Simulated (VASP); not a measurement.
# Cs2SnF6 (P-3m1) in VASP: single point with LDA

Aim: the single point of Cs2SnF6 with LDA.

Everything below comes from runs of VASP 6.6.1. Logs are shortened: lines on timing, memory, paths and dates and some standing lists are left out, and cuts for length are marked.

**1. The cell of the first run**

The structure is trigonal, space group P-3m1 (No. 164). The conventional cell has a = 6.141 Å, b = 6.141 Å, c = 4.808 Å, α = 90.00°, β = 90.00°, γ = 120.00°. Within 4.1 Å of Cs (site symmetry 3m) lie 12 F at 2.97 to 3.16 Å and 3 Sn at 3.83 Å and 3 Cs at 4.04 Å. Within 2.6 Å of Sn (site symmetry -3m) lie 6 F at 1.97 Å. F (site symmetry m) has 1 Sn at 1.97 Å within 2.6 Å.

**2. Single point, LDA**

Contents of INCAR:

```
SYSTEM = Cs2SnF6
ALGO = Normal
EDIFF = 1E-6
ENCUT = 520
ISIF = 2
ISMEAR = -1
LASPH = .True.
LCHARG = .True.
LELF = .True.
LREAL = .False.
LVHAR = .True.
LWAVE = .False.
NBANDS = 47
NELM = 60
PREC = Accurate
SIGMA = 0.01
```

Contents of KPOINTS:

```
k-points
0
Gamma
  5 5 6
  0 0 0
```

Contents of POSCAR:

```
Cs2SnF6
1.0
    6.1407257610     -0.0000000281      0.0000000000
   -3.0703628561      5.3180245207      0.0000000000
    0.0000000000      0.0000000000      4.8076788018
Cs Sn F
2 1 6
Direct
    0.6666666667      0.3333333333      0.7012542958
    0.3333333333      0.6666666667      0.2987457042
    0.0000000000      0.0000000000      0.0000000000
    0.8453259536      0.1546740464      0.2252270861
    0.8453259536      0.6906519072      0.2252270861
    0.3093480928      0.1546740464      0.2252270861
    0.1546740464      0.8453259536      0.7747729139
    0.1546740464      0.3093480928      0.7747729139
    0.6906519072      0.8453259536      0.7747729139
```

Potentials or basis: VASP PAW LDA potentials, release 64 (Cs_sv, Sn_d, F).

Started as:

```
$ cat potpaw_LDA.64/Cs_sv/POTCAR potpaw_LDA.64/Sn_d/POTCAR potpaw_LDA.64/F/POTCAR > POTCAR
$ mpirun -np 1 vasp_std > vasp.out
```

OUTCAR:

```text
SYSTEM = Cs2SnF6
   EDIFF = 1E-6
   ENCUT = 520
   ISIF = 2
   ISMEAR = -1
   LASPH = .True.
   LREAL = .False.
   NELM = 60
   PREC = Accurate

 ion  position               nearest neighbor table
   1  0.667  0.333  0.701-
   2  0.333  0.667  0.299-
   3  0.000  0.000  0.000-   5 1.97   8 1.97   7 1.97   4 1.97   6 1.97   9 1.97
   4  0.845  0.155  0.225-   3 1.97
   5  0.845  0.691  0.225-   3 1.97
   6  0.309  0.155  0.225-   3 1.97
   7  0.155  0.845  0.775-   3 1.97
   8  0.155  0.309  0.775-   3 1.97
   9  0.691  0.845  0.775-   3 1.97

  LATTYP: Found a hexagonal cell.
 ALAT       =     6.1407257610
 C/A-ratio  =     0.7829170344

  Lattice vectors:

 A1 = (   6.1407257610,  -0.0000000281,   0.0000000000)
 A2 = (  -3.0703628561,   5.3180245207,   0.0000000000)
 A3 = (   0.0000000000,   0.0000000000,   4.8076788018)

Analysis of symmetry for initial positions (statically):
=====================================================================
 Subroutine PRICEL returns:
 Original cell was already a primitive cell.

 Routine SETGRP: Setting up the symmetry group for a
 hexagonal supercell.

 Subroutine GETGRP returns: Found 12 space group operations
 (whereof 12 operations were pure point group operations)
 out of a pool of 24 trial point group operations.

The static configuration has the point symmetry D_3d.

Analysis of symmetry for dynamics (positions and initial velocities):
=====================================================================
 Subroutine PRICEL returns:
 Original cell was already a primitive cell.

 Routine SETGRP: Setting up the symmetry group for a
 hexagonal supercell.

 Subroutine GETGRP returns: Found 12 space group operations
 (whereof 12 operations were pure point group operations)
 out of a pool of 24 trial point group operations.

The dynamic configuration has the point symmetry D_3d.

 Subroutine INISYM returns: Found 12 space group operations
 (whereof 12 operations are pure point group operations),
 and found     1 'primitive' translations

----------------------------------------------------------------------------------------

                                     Primitive cell

  volume of cell :     157.0021

  direct lattice vectors                    reciprocal lattice vectors
     6.140725761 -0.000000028  0.000000000     0.162847201  0.094019874  0.000000000
    -3.070362856  5.318024521  0.000000000     0.000000001  0.188039750  0.000000000
     0.000000000  0.000000000  4.807678802     0.000000000  0.000000000  0.208000584

  length of vectors
     6.140725761  6.140725761  4.807678802     0.188039750  0.188039750  0.208000584

  position of ions in fractional coordinates (direct lattice)
     0.666666667  0.333333333  0.701254296
     0.333333333  0.666666667  0.298745704
     0.000000000  0.000000000  0.000000000
     0.845325954  0.154674046  0.225227086
     0.845325954  0.690651907  0.225227086
     0.309348093  0.154674046  0.225227086
     0.154674046  0.845325954  0.774772914
     0.154674046  0.309348093  0.774772914
     0.690651907  0.845325954  0.774772914

  ion indices of the primitive-cell ions
   primitive index   ion index
                 1           1
                 2           2
                 3           3
                 4           4
                 5           5
                 6           6
                 7           7
                 8           8
                 9           9

----------------------------------------------------------------------------------------

 KPOINTS: k-points

Automatic generation of k-mesh.
 Grid dimensions read from file:
 generate k-points for:    5    5    6

 Generating k-lattice:

  Cartesian coordinates                     Fractional coordinates (reciprocal lattice)
     0.032569440  0.018803975  0.000000000     0.200000000 -0.000000000  0.000000000
     0.000000000  0.037607950  0.000000000     0.000000000  0.200000000  0.000000000
     0.000000000  0.000000000  0.034666764     0.000000000  0.000000000  0.166666667

  Length of vectors
     0.037607950  0.037607950  0.034666764

  Shift w.r.t. Gamma in fractional coordinates (k-lattice)
     0.000000000  0.000000000  0.000000000

 Subroutine IBZKPT returns following result:
 ===========================================

 Found     24 irreducible k-points:

 Following reciprocal coordinates:
            Coordinates               Weight
  0.000000  0.000000  0.000000      1.000000
  0.200000 -0.000000  0.000000      6.000000
  0.400000  0.000000  0.000000      6.000000
  0.200000  0.200000  0.000000      6.000000
  0.400000  0.200000  0.000000      6.000000
  0.000000  0.000000  0.166667      2.000000
[... 16 lines left out ...]
  0.200000  0.200000  0.500000      6.000000
  0.400000  0.200000  0.500000      6.000000
   k-points           NKPTS =     24   k-points in BZ     NKDIM =     24   number of bands    NBANDS=     47
   number of dos      NEDOS =    301   number of ions     NIONS =      9
   total plane-waves  NPLWV =  82944
   dimension x,y,z NGX =    48 NGY =   48 NGZ =   36
   dimension x,y,z NGXF=    96 NGYF=   96 NGZF=   72
   ions per type =               2   1   6
   NGX,Y,Z   is equivalent  to a cutoff of  12.99, 12.99, 12.45 a.u.
   NGXF,Y,Z  is equivalent  to a cutoff of  25.99, 25.99, 24.90 a.u.
 SYSTEM =  Cs2SnF6
   PREC   = accura    normal or accurate (medium, high low for compatibility)
   ISTART =      0    job   : 0-new  1-cont  2-samecut
   ICHARG =      2    charge: 1-file 2-atom 10-const
   ISPIN  =      1    spin polarized calculation?
   LNONCOLLINEAR =      F non collinear calculations
   LSORBIT =      F    spin-orbit coupling
   LASPH  =      T    aspherical Exc in radial PAW
   ENCUT  =  520.0 eV  38.22 Ry    6.18 a.u.  11.42 11.42  8.94*2*pi/ulx,y,z
   NELM   =     60;   NELMIN=  2; NELMDL= -5     # of ELM steps
   EDIFF  = 0.1E-05   stopping-criterion for ELM
   LREAL  =      F    real-space projection
   EDIFFG = 0.1E-04   stopping-criterion for IOM
   NSW    =      0    number of steps for IOM
   IBRION =     -1    ionic relax: 0-MD 1-quasi-New 2-CG
   NFREE  =      0    steps in history (QN), initial steepest desc. (CG)
   ISIF   =      2    stress and relaxation
   ISYM   =      2    0-nonsym 1-usesym 2-fastsym
   POTIM  = 0.5000    time-step for ionic-motion
   TEBEG  =    0.0;   TEEND  =   0.0 temperature during run
   PSTRESS=    0.0 pullay stress
   NELECT =      74.0000    total number of electrons
   NUPDOWN=      -1.0000    fix difference up-down
   EMIN   =  10.00;   EMAX   =-10.00  energy-range for DOS
   EFERMI =   0.00;   METHOD = LEGACY
   ISMEAR =    -1;   SIGMA  =   0.01  broadening in eV -4-tet -1-fermi 0-gaus
   EFERMI_NEDOS =   21; number of points for ismear=-14 and -15
   IALGO  =     38    algorithm
   IMIX   =      4    mixing-type and parameters
     AMIX     =   0.40;   BMIX     =  1.00
     AMIX_MAG =   1.60;   BMIX_MAG =  1.00
  volume/ion in A,a.u.               =      17.44       117.72
  Fermi-wavevector in a.u.,A,eV,Ry     =   1.274042  2.407589 22.084729  1.623182
  Thomas-Fermi vector in A             =   2.406831
   LORBIT       =      0    0 simple, 1 ext, 2 COOP (PROOUT), +10 PAW based schemes
   GGA     = CA    functional components
   LHFCALC =     F    Hartree Fock is set to
   AEXX    =    0.0000 exact exchange contribution
   IVDW    =     0    specifies the selected vdW correction
   LEPSILON=     F    determine dielectric tensor
   LRPA    =     F    only Hartree local field effects (RPA)
 non-spin polarized calculation
  energy-cutoff  :      520.00
  volume of cell :      157.00
 maximum number of plane-waves:      4254
 NGX is ok and might be reduce to    48
   NGX = 23   NGY = 23   NGZ = 17

 number of electron      73.9999980 magnetization

 Free energy of the ion-electron system (eV)
  ---------------------------------------------------
  ext. energy  EPLUGINS =         0.00000000
  ---------------------------------------------------
  free energy    TOTEN  =       -45.61383611 eV

  energy without entropy =      -45.61383611  energy(sigma->0) =      -45.61383611

 E-fermi :  -1.3246     XC(G=0):  -9.9291

 val. band max:       -1.6024153562   @ k =   0.2000  -0.0000   0.0000
 cond. band min:       4.1349379129   @ k =   0.0000   0.0000   0.0000
 fundamental gap:      5.7373532691
 Fermi energy:        -1.3246491046

 k-point     1 :       0.0000    0.0000    0.0000
  band No.  band energies     occupation
      1     -21.9398      2.00000
      2     -21.9398      2.00000
      3     -21.6649      2.00000
      4     -20.9807      2.00000
      5     -20.9807      2.00000
      6     -20.8467      2.00000
[... 39 lines left out ...]
     46       9.1649      0.00000
     47       9.7013      0.00000

 k-point     2 :       0.2000   -0.0000    0.0000
  band No.  band energies     occupation
      1     -21.9459      2.00000
      2     -21.9391      2.00000
      3     -21.6395      2.00000
      4     -21.0062      2.00000
      5     -20.9826      2.00000
      6     -20.8353      2.00000
[... 39 lines left out ...]
     46       9.5629      0.00000
     47       9.7370      0.00000

 k-point     3 :       0.4000    0.0000    0.0000
  band No.  band energies     occupation
      1     -21.9557      2.00000
      2     -21.9377      2.00000
      3     -21.5933      2.00000
      4     -21.0535      2.00000
      5     -20.9859      2.00000
      6     -20.8170      2.00000
[... 39 lines left out ...]
     46      10.1819      0.00000
     47      10.3151      0.00000

 k-point     4 :       0.2000    0.2000    0.0000
  band No.  band energies     occupation
      1     -21.9514      2.00000
      2     -21.9406      2.00000
      3     -21.6033      2.00000
      4     -21.0340      2.00000
      5     -20.9946      2.00000
      6     -20.8206      2.00000
[... 939 lines left out ...]
     46      10.1821      0.00000
     47      10.8464      0.00000

 k-point    23 :       0.2000    0.2000    0.5000
  band No.  band energies     occupation
      1     -21.9789      2.00000
      2     -21.9665      2.00000
      3     -21.5019      2.00000
      4     -20.9659      2.00000
      5     -20.9455      2.00000
      6     -20.9274      2.00000
[... 39 lines left out ...]
     46      10.6724      0.00000
     47      10.9700      0.00000

 k-point    24 :       0.4000    0.2000    0.5000
  band No.  band energies     occupation
      1     -21.9818      2.00000
      2     -21.9695      2.00000
      3     -21.4889      2.00000
      4     -20.9736      2.00000
      5     -20.9494      2.00000
      6     -20.9130      2.00000
[... 39 lines left out ...]
     46      10.5178      0.00000
     47      10.8537      0.00000

------------------------ aborting loop because EDIFF is reached ----------------------------------------

  FORCE on cell =-STRESS in cart. coord.  units (eV):
  Direction    XX          YY          ZZ          XY          YZ          ZX
  --------------------------------------------------------------------------------------
  -------------------------------------------------------------------------------------
  Total        0.5225308      0.5225308      0.3634220      0.0000000      0.0000000      0.0000000
  in kB        5.3323293      5.3323293      3.7086539      0.0000000      0.0000000      0.0000000
  external PRESSURE =       4.7911041 kB  Pullay stress =       0.0000000 kB

 VOLUME and BASIS-vectors are now :
 -----------------------------------------------------------------------------
  energy-cutoff  :      520.00
  volume of cell :      157.00
      direct lattice vectors                 reciprocal lattice vectors
     6.140725761 -0.000000028  0.000000000     0.162847201  0.094019874  0.000000000
    -3.070362856  5.318024521  0.000000000     0.000000001  0.188039750  0.000000000
     0.000000000  0.000000000  4.807678802     0.000000000  0.000000000  0.208000584

 POSITION                                       TOTAL-FORCE (eV/Angst)
 -----------------------------------------------------------------------------------
      3.07036      1.77267      3.37141         0.000000      0.000000     -0.004697
      0.00000      3.54535      1.43627         0.000000      0.000000      0.004697
      0.00000      0.00000      0.00000         0.000000      0.000000      0.000000
      4.71601      0.82256      1.08282        -0.109582      0.063267      0.085948
      3.07036      3.67290      1.08282        -0.000000     -0.126534      0.085948
      1.42472      0.82256      1.08282         0.109582      0.063267      0.085948
     -1.64565      4.49546      3.72486         0.109582     -0.063267     -0.085948
      0.00000      1.64512      3.72486         0.000000      0.126534     -0.085948
      1.64565      4.49546      3.72486        -0.109582     -0.063267     -0.085948
 -----------------------------------------------------------------------------------
    total drift:                               -0.000000     -0.000000     -0.000000

  FREE ENERGIE OF THE ION-ELECTRON SYSTEM (eV)
  ---------------------------------------------------
  free  energy   TOTEN  =       -45.6138361076 eV

  energy  without entropy=      -45.6138361076  energy(sigma->0) =      -45.61383611
```

Run time: 2.1 min. Hardware: 1 thread of Intel Xeon Platinum 8375C at 2.90GHz (Ice Lake), shared host; peak memory 0.31 GiB.

Results:

```yaml
Free_energy: -45.6138 eV
Pressure: 0.5 GPa
Largest_force: 0.153 eV/Å
Band_gap_on_the_k_mesh: 5.74 eV (least direct gap 5.75 eV)
```

Forces on the atoms (eV/Å):
```
Cs   0.000  0.000 -0.005
Cs   0.000  0.000  0.005
Sn   0.000  0.000  0.000
F   -0.110  0.063  0.086
F    0.000 -0.127  0.086
F    0.110  0.063  0.086
F    0.110 -0.063 -0.086
F    0.000  0.127 -0.086
F   -0.110 -0.063 -0.086
```

Caveat: spin-orbit coupling is left out, which moves the levels of the heavy elements. A k mesh can miss the band edges.
